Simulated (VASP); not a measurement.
A run of VASP 6.6.1 is set up as follows.

INCAR

```
ALGO = Normal
EDIFF = 1E-6
EDIFFG = -0.005
ENCUT = 520
GGA = 91
IBRION = 2
ISIF = 2
ISMEAR = 1
LASPH = True
LCHARG = False
LREAL = False
LWAVE = False
NELM = 60
NSW = 40
PREC = Accurate
SIGMA = 0.2
```

KPOINTS

```
k-points
0
Gamma
  8 8 8
```

POSCAR

```
LiPb
1.0
    3.5220000000      0.0000000000      0.0000000000
    0.0000000000      3.5220000000      0.0000000000
    0.0000000000      0.0000000000      3.5220000000
Pb Li
1 1
Selective dynamics
Direct
    0.0004120000     -0.0089710000      0.0017260000  F F F
    0.4989690000      0.5019950000      0.4996770000  T T T
```

Potentials or basis: VASP PAW PBE potentials, release 64 (Pb_d, Li_sv).

Command:

```sh
$ cat potpaw_PBE.64/Pb_d/POTCAR potpaw_PBE.64/Li_sv/POTCAR > POTCAR
$ mpirun -np 1 vasp_std > vasp.out
```

Task: Estimate the energy gained by relaxing.

Result: 0.6 meV/atom.

Task: Estimate the band gap on the k mesh.

Result: None (metal or under the smearing width).

Final structure:
```xyz
2
Lattice="3.5220 0.0000 0.0000 0.0000 3.5220 0.0000 0.0000 0.0000 3.5220" Properties=species:S:1:pos:R:3 pbc="T T T"
Pb    0.0015    3.4904    0.0061
Li    1.7626    1.7293    1.7672
```

 The run has no spin-orbit coupling, so splittings on Pb are missing.

Cost: the PW91 relaxation behind this (2 atoms in its input) needed 1.9 min (wall time) on one MPI rank of Intel Xeon 6975P-C (Granite Rapids). The host was shared, so the time is rough.
